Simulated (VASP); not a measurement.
# RbMnSe2 (I-4m2) in VASP: further runs, part 2 of 2

VASP 6.6.1. Earlier steps stand in the parts before.

## (3) Single point, PBEsol (27.44 Å³/atom)

This run uses another cell than the first one, of 27.44 Å³/atom.

INCAR

```
SYSTEM = RbMnSe2
ALGO = Normal
EDIFF = 1E-6
ENCUT = 520
GGA = PS
ISIF = 2
ISMEAR = -1
LASPH = .True.
LCHARG = .False.
LREAL = .False.
LWAVE = .False.
NBANDS = 25
NELM = 60
PREC = Accurate
SIGMA = 0.05
```

KPOINTS

```
k-points
0
Gamma
  10 10 10
  0 0 0
```

POSCAR

```
RbMnSe2
1.0
   -1.9875147685      1.9875147685      6.9472719064
    1.9875147685     -1.9875147685      6.9472719064
    1.9875147685      1.9875147685     -6.9472719064
Rb Mn Se
1 1 2
Direct
    0.0000000000      0.0000000000      0.0000000000
    0.2500000000      0.7500000000      0.5000000000
    0.6525790000      0.6525790000      0.0000000000
    0.3474210000      0.3474210000      0.0000000000
```

Potentials or basis: VASP PAW PBE potentials, release 64 (Rb_sv, Mn_pv, Se).

Launch:

```
$ cat potpaw_PBE.64/Rb_sv/POTCAR potpaw_PBE.64/Mn_pv/POTCAR potpaw_PBE.64/Se/POTCAR > POTCAR
$ mpirun -np 1 vasp_std > vasp.out
```

OUTCAR:

```text
SYSTEM = RbMnSe2
   EDIFF = 1E-6
   ENCUT = 520
   GGA = PS
   ISIF = 2
   ISMEAR = -1
   LASPH = .True.
   LREAL = .False.
   NELM = 60
   PREC = Accurate

 ion  position               nearest neighbor table
   1  0.000  0.000  0.000-   3 3.52   4 3.52   3 3.52   4 3.52   4 3.52   3 3.52   3 3.52   4 3.52
                             2 4.00   2 4.00   2 4.00   2 4.00
   2  0.250  0.750  0.500-   4 2.40   3 2.40   4 2.40   3 2.40   1 4.00   1 4.00   1 4.00   1 4.00

   3  0.653  0.653  0.000-   2 2.40   2 2.40   1 3.52   1 3.52   1 3.52   1 3.52
   4  0.347  0.347  0.000-   2 2.40   2 2.40   1 3.52   1 3.52   1 3.52   1 3.52

  LATTYP: Found a body centered tetragonal cell.
 ALAT       =     3.9750295370
 C/A-ratio  =     3.4954567465

  Lattice vectors:

 A1 = (  -1.9875147685,   1.9875147685,   6.9472719064)
 A2 = (   1.9875147685,  -1.9875147685,   6.9472719064)
 A3 = (   1.9875147685,   1.9875147685,  -6.9472719064)

Analysis of symmetry for initial positions (statically):
=====================================================================
 Subroutine PRICEL returns:
 Original cell was already a primitive cell.

 Routine SETGRP: Setting up the symmetry group for a
 body centered tetragonal supercell.

 Subroutine GETGRP returns: Found  8 space group operations
 (whereof  8 operations were pure point group operations)
 out of a pool of 16 trial point group operations.

The static configuration has the point symmetry D_2d.

Analysis of symmetry for dynamics (positions and initial velocities):
=====================================================================
 Subroutine PRICEL returns:
 Original cell was already a primitive cell.

 Routine SETGRP: Setting up the symmetry group for a
 body centered tetragonal supercell.

 Subroutine GETGRP returns: Found  8 space group operations
 (whereof  8 operations were pure point group operations)
 out of a pool of 16 trial point group operations.

The dynamic configuration has the point symmetry D_2d.

 Subroutine INISYM returns: Found  8 space group operations
 (whereof  8 operations are pure point group operations),
[... 120 lines left out ...]
     AMIX_MAG =   1.60;   BMIX_MAG =  1.00
  volume/ion in A,a.u.               =      27.44       185.20
  Fermi-wavevector in a.u.,A,eV,Ry     =   1.107651  2.093156 16.692851  1.226890
  Thomas-Fermi vector in A             =   2.244168
   LORBIT       =      0    0 simple, 1 ext, 2 COOP (PROOUT), +10 PAW based schemes
   GGA     = PS    functional components
   LHFCALC =     F    Hartree Fock is set to
   AEXX    =    0.0000 exact exchange contribution
   IVDW    =     0    specifies the selected vdW correction
   LEPSILON=     F    determine dielectric tensor
   LRPA    =     F    only Hartree local field effects (RPA)
 non-spin polarized calculation
  energy-cutoff  :      520.00
  volume of cell :      109.77
 maximum number of plane-waves:      3002
   NGX = 27   NGY = 27   NGZ = 27

 number of electron      34.0000004 magnetization

 Free energy of the ion-electron system (eV)
  ---------------------------------------------------
  ext. energy  EPLUGINS =         0.00000000
  ---------------------------------------------------
  free energy    TOTEN  =       -19.87417924 eV

  energy without entropy =      -19.82701763  energy(sigma->0) =      -19.85059844

 E-fermi :   2.5463     XC(G=0):  -9.0548

 val. band max:        2.5423936729   @ k =   0.3000   0.3000   0.0000
 cond. band min:       2.5608457720   @ k =  -0.3000   0.4000   0.3000
 fundamental gap:      0.0184520991
 Fermi energy:         2.5463393316

 k-point     1 :       0.0000    0.0000    0.0000
  band No.  band energies     occupation
      1     -45.2941      2.00000
      2     -45.2941      2.00000
      3     -45.0742      2.00000
      4     -24.5772      2.00000
      5     -10.6741      2.00000
      6     -10.2505      2.00000
[... 661 lines left out ...]
     24       8.5091      0.00000
     25       9.0149      0.00000

 [... further k-points ...]

------------------------ aborting loop because EDIFF is reached ----------------------------------------

  FORCE on cell =-STRESS in cart. coord.  units (eV):
  Direction    XX          YY          ZZ          XY          YZ          ZX
  --------------------------------------------------------------------------------------
  -------------------------------------------------------------------------------------
  Total       -4.0372205     -4.0372205     -4.8076239      0.0000000     -0.0000000      0.0000000
  in kB      -58.9247884    -58.9247884    -70.1691237      0.0000000     -0.0000000      0.0000000
  external PRESSURE =     -62.6729001 kB  Pullay stress =       0.0000000 kB

 VOLUME and BASIS-vectors are now :
 -----------------------------------------------------------------------------
  energy-cutoff  :      520.00
  volume of cell :      109.77
      direct lattice vectors                 reciprocal lattice vectors
    -1.987514769  1.987514769  6.947271906     0.000000000  0.251570458  0.071970697
     1.987514769 -1.987514769  6.947271906     0.251570458  0.000000000  0.071970697
     1.987514769  1.987514769 -6.947271906     0.251570458  0.251570458  0.000000000

 POSITION                                       TOTAL-FORCE (eV/Angst)
 -----------------------------------------------------------------------------------
      0.00000      0.00000      0.00000         0.000000      0.000000     -0.000000
      1.98751      0.00000      3.47364         0.000000      0.000000      0.000000
      0.00000      0.00000      9.06729        -0.000000     -0.000000      1.496750
      0.00000      0.00000      4.82726         0.000000      0.000000     -1.496750
 -----------------------------------------------------------------------------------
    total drift:                                0.000000     -0.000000      0.000000

  FREE ENERGIE OF THE ION-ELECTRON SYSTEM (eV)
  ---------------------------------------------------
  free  energy   TOTEN  =       -19.8741792400 eV

  energy  without entropy=      -19.8270176311  energy(sigma->0) =      -19.85059844
```

OSZICAR:

```text
N       E                     dE             d eps       ncg     rms          rms(c)
DAV:   1     0.249152273953E+03    0.24915E+03   -0.17104E+04  5404   0.128E+03
DAV:   2    -0.386492854860E+01   -0.25302E+03   -0.24163E+03  5621   0.299E+02
DAV:   3    -0.221406602100E+02   -0.18276E+02   -0.17945E+02  6526   0.827E+01
DAV:   4    -0.226623045831E+02   -0.52164E+00   -0.52062E+00  7596   0.126E+01
DAV:   5    -0.226705499972E+02   -0.82454E-02   -0.82415E-02  6605   0.153E+00    0.156E+01
DAV:   6    -0.349262991252E+02   -0.12256E+02   -0.50493E+01  5251   0.612E+01    0.426E+01
DAV:   7    -0.197581484616E+02    0.15168E+02   -0.26339E+01  5836   0.558E+01    0.405E+00
DAV:   8    -0.199207709754E+02   -0.16262E+00   -0.22986E+00  5322   0.604E+00    0.212E+00
DAV:   9    -0.198770528839E+02    0.43718E-01   -0.10452E-01  6703   0.245E+00    0.101E+00
DAV:  10    -0.198751082786E+02    0.19446E-02   -0.30914E-02  6638   0.116E+00    0.482E-01
DAV:  11    -0.198744846894E+02    0.62359E-03   -0.90328E-03  6225   0.844E-01    0.257E-01
DAV:  12    -0.198741513222E+02    0.33337E-03   -0.98163E-04  6190   0.253E-01    0.613E-02
DAV:  13    -0.198741794012E+02   -0.28079E-04   -0.19548E-04  6106   0.702E-02    0.304E-02
DAV:  14    -0.198741792400E+02    0.16118E-06   -0.94615E-06  6659   0.183E-02
   1 F= -.19874179E+02 E0= -.19850598E+02  d E =-.471616E-01
```

It took 5.8 min on 1 thread of Intel Xeon 6975P-C (Granite Rapids), shared host; peak memory 0.62 GiB.

Results:

| Quantity | Value |
| --- | --- |
| Free energy | -19.8742 eV |
| Pressure | -6.3 GPa |
| Largest force | 1.497 eV/Å |
| Band gap on the k mesh | zero (bands 17 and 18 overlap by 0.60 eV) |

Forces in eV/Å, atoms in the order of the input:
```
Rb   0.000  0.000  0.000
Mn   0.000  0.000  0.000
Se   0.000  0.000  1.497
Se   0.000  0.000 -1.497
```

Caveat: the cell stands under tension; the PAW data sets were made with another functional, which shifts forces and pressure a little; the run has no spin polarisation; semilocal functionals often make such compounds metallic where correlation or magnetic order opens a gap, which also shifts bond lengths. With open d or f shells a metallic result of PBEsol can be an artefact of self-interaction; +U or a hybrid may open a gap.

## (4) Single point, PBEsol

This run uses another cell than the first one, of 28.89 Å³/atom.

INCAR

```
ALGO = Normal ; EDIFF = 1E-6
ENCUT = 520 ; GGA = PS
ISIF = 2 ; ISMEAR = -1
LASPH = T ; LCHARG = F
LREAL = F ; LWAVE = F
NBANDS = 25 ; NELM = 60
PREC = Accurate ; SIGMA = 0.05
```

KPOINTS

```
k-points
0
Gamma
  10 10 10
```

POSCAR

```
RbMnSe2
1.0
   -2.0217890000      2.0217890000      7.0670760000
    2.0217890000     -2.0217890000      7.0670760000
    2.0217890000      2.0217890000     -7.0670760000
Rb Mn Se
1 1 2
Direct
    0.0000000000      0.0000000000      0.0000000000
    0.2500000000      0.7500000000      0.5000000000
    0.6525790000      0.6525790000      0.0000000000
    0.3474210000      0.3474210000      0.0000000000
```

Launch:

```
$ cat potpaw_PBE.64/Rb_sv/POTCAR potpaw_PBE.64/Mn_pv/POTCAR potpaw_PBE.64/Se/POTCAR > POTCAR
$ mpirun -np 1 vasp_std > vasp.out
```

Wall time 5.8 min (1 thread of Intel Xeon 6975P-C (Granite Rapids), shared host); peak memory 0.69 GiB.

The run converged. Its results:

```yaml
Free_energy: -19.6251 eV
Pressure: -7.5 GPa
Largest_force: 1.638 eV/Å
Band_gap_on_the_k_mesh: zero (bands 17 and 18 overlap by 0.54 eV)
```

Forces on the atoms (eV/Å):
```
Rb   0.000  0.000  0.000
Mn   0.000  0.000  0.000
Se   0.000  0.000  1.638
Se   0.000  0.000 -1.638
```

Stress tensor (GPa, compression positive):
```
-7.17  0.00  0.00
 0.00 -7.17  0.00
 0.00  0.00 -8.19
```

Levels at points of the mesh, in eV from the Fermi level:
```
           k point  band 14  band 15  band 16  band 17  band 18  band 19  band 20  band 21
(0.00, 0.00, 0.00)    -1.40    -1.40    -0.53    -0.37     1.28     1.46     1.46     2.10
(0.50, 0.00, 0.00)    -2.19    -1.69    -0.47     0.26     0.40     0.67     0.98     3.46
(0.50, 0.50, 0.00)    -2.01    -1.92    -0.58    -0.50    -0.27    -0.22     0.22     3.67
(0.50, 0.50, 0.50)    -1.37    -1.37    -0.53    -0.23     0.31     1.45     1.45     3.33
```

Caveat: the cell stands under tension; the PAW data sets were made with another functional, which shifts forces and pressure a little; the run has no spin polarisation; semilocal functionals often make such compounds metallic where correlation or magnetic order opens a gap, which also shifts bond lengths.

## (5) Single point, PBEsol (30.33 Å³/atom)

This run uses another cell than the first one, of 30.33 Å³/atom.

INCAR

```
SYSTEM = RbMnSe2
PREC = Accurate ; ENCUT = 520
EDIFF = 1E-7 ; ISMEAR = -1
SIGMA = 0.05 ; LREAL = .FALSE.
LASPH = .TRUE. ; NELM = 100
ALGO = Normal ; ISIF = 2
LWAVE = .FALSE. ; LCHARG = .TRUE.
GGA = PS ; LELF = .TRUE.
LVHAR = .TRUE. ; NBANDS = 25
```

KPOINTS

```
regular mesh
0
G
  10 10 10
  0 0 0
```

POSCAR

```
RbMnSe2
1.0
   -2.0549389738      2.0549389738      7.1829502997
    2.0549389738     -2.0549389738      7.1829502997
    2.0549389738      2.0549389738     -7.1829502997
Rb Mn Se
1 1 2
Direct
    0.0000000000      0.0000000000      0.0000000000
    0.2500000000      0.7500000000      0.5000000000
    0.6525790000      0.6525790000      0.0000000000
    0.3474210000      0.3474210000      0.0000000000
```

Launch:

```
$ cat potpaw_PBE.64/Rb_sv/POTCAR potpaw_PBE.64/Mn_pv/POTCAR potpaw_PBE.64/Se/POTCAR > POTCAR
$ mpirun -np 1 vasp_std > vasp.out
```

Wall time 6 min (1 thread of Intel Xeon 6975P-C (Granite Rapids), shared host); peak memory 0.69 GiB.

Results (log left out):

* Free energy: -19.3370 eV
* Pressure: -8.4 GPa
* Largest force: 1.742 eV/Å
* Band gap on the k mesh: zero (bands 17 and 18 overlap by 0.51 eV)

Forces on the atoms (eV/Å):
```
Rb   0.000  0.000  0.000
Mn   0.000  0.000  0.000
Se   0.000  0.000  1.742
Se   0.000  0.000 -1.742
```

Stress tensor (GPa, compression positive):
```
-8.11  0.00  0.00
 0.00 -8.11  0.00
 0.00  0.00 -9.02
```

Levels at points of the mesh, in eV from the Fermi level:
```tsv
k point	band 15	band 16	band 17	band 18	band 19	band 20
(0.00, 0.00, 0.00)	-1.33	-0.50	-0.34	1.18	1.35	1.35
(0.50, 0.00, 0.00)	-1.59	-0.44	0.24	0.36	0.62	0.91
(0.50, 0.50, 0.00)	-1.82	-0.52	-0.45	-0.25	-0.21	0.20
(0.50, 0.50, 0.50)	-1.31	-0.50	-0.23	0.31	1.34	1.34
```

Caveat: the cell stands under tension; the PAW data sets were made with another functional, which shifts forces and pressure a little; the run has no spin polarisation; semilocal functionals often make such compounds metallic where correlation or magnetic order opens a gap, which also shifts bond lengths. Spin polarisation is off, so any magnetic state and its effect on volume and gap are missing.

## (6) The runs side by side

| cell | gap on the mesh (eV) | pressure (GPa) | largest force (eV/Å) |
| --- | --- | --- | --- |
| a = 7.360 Å, angles 149.2, 149.2, 44.1°, 4 atoms | none | -4.4 | 1.31 |
| a = 7.494 Å, angles 149.2, 149.2, 44.1°, 4 atoms | none | -6.3 | 1.50 |
| a = 7.624 Å, angles 149.2, 149.2, 44.1°, 4 atoms | none | -7.5 | 1.64 |
| a = 7.749 Å, angles 149.2, 149.2, 44.1°, 4 atoms | none | -8.4 | 1.74 |

Alike in all rows: task single point; level PBEsol; potentials or basis VASP PAW PBE potentials, release 64 (Rb_sv, Mn_pv, Se); no spin polarisation; k mesh 10 × 10 × 10; cutoff (eV) 520; smearing fermi-dirac 0.05 eV.

Caveats: the cell stands under tension; the PAW data sets were made with another functional, which shifts forces and pressure a little; the run has no spin polarisation; semilocal functionals often make such compounds metallic where correlation or magnetic order opens a gap, which also shifts bond lengths.

Absolute energies hang on the potentials; compare differences alone.
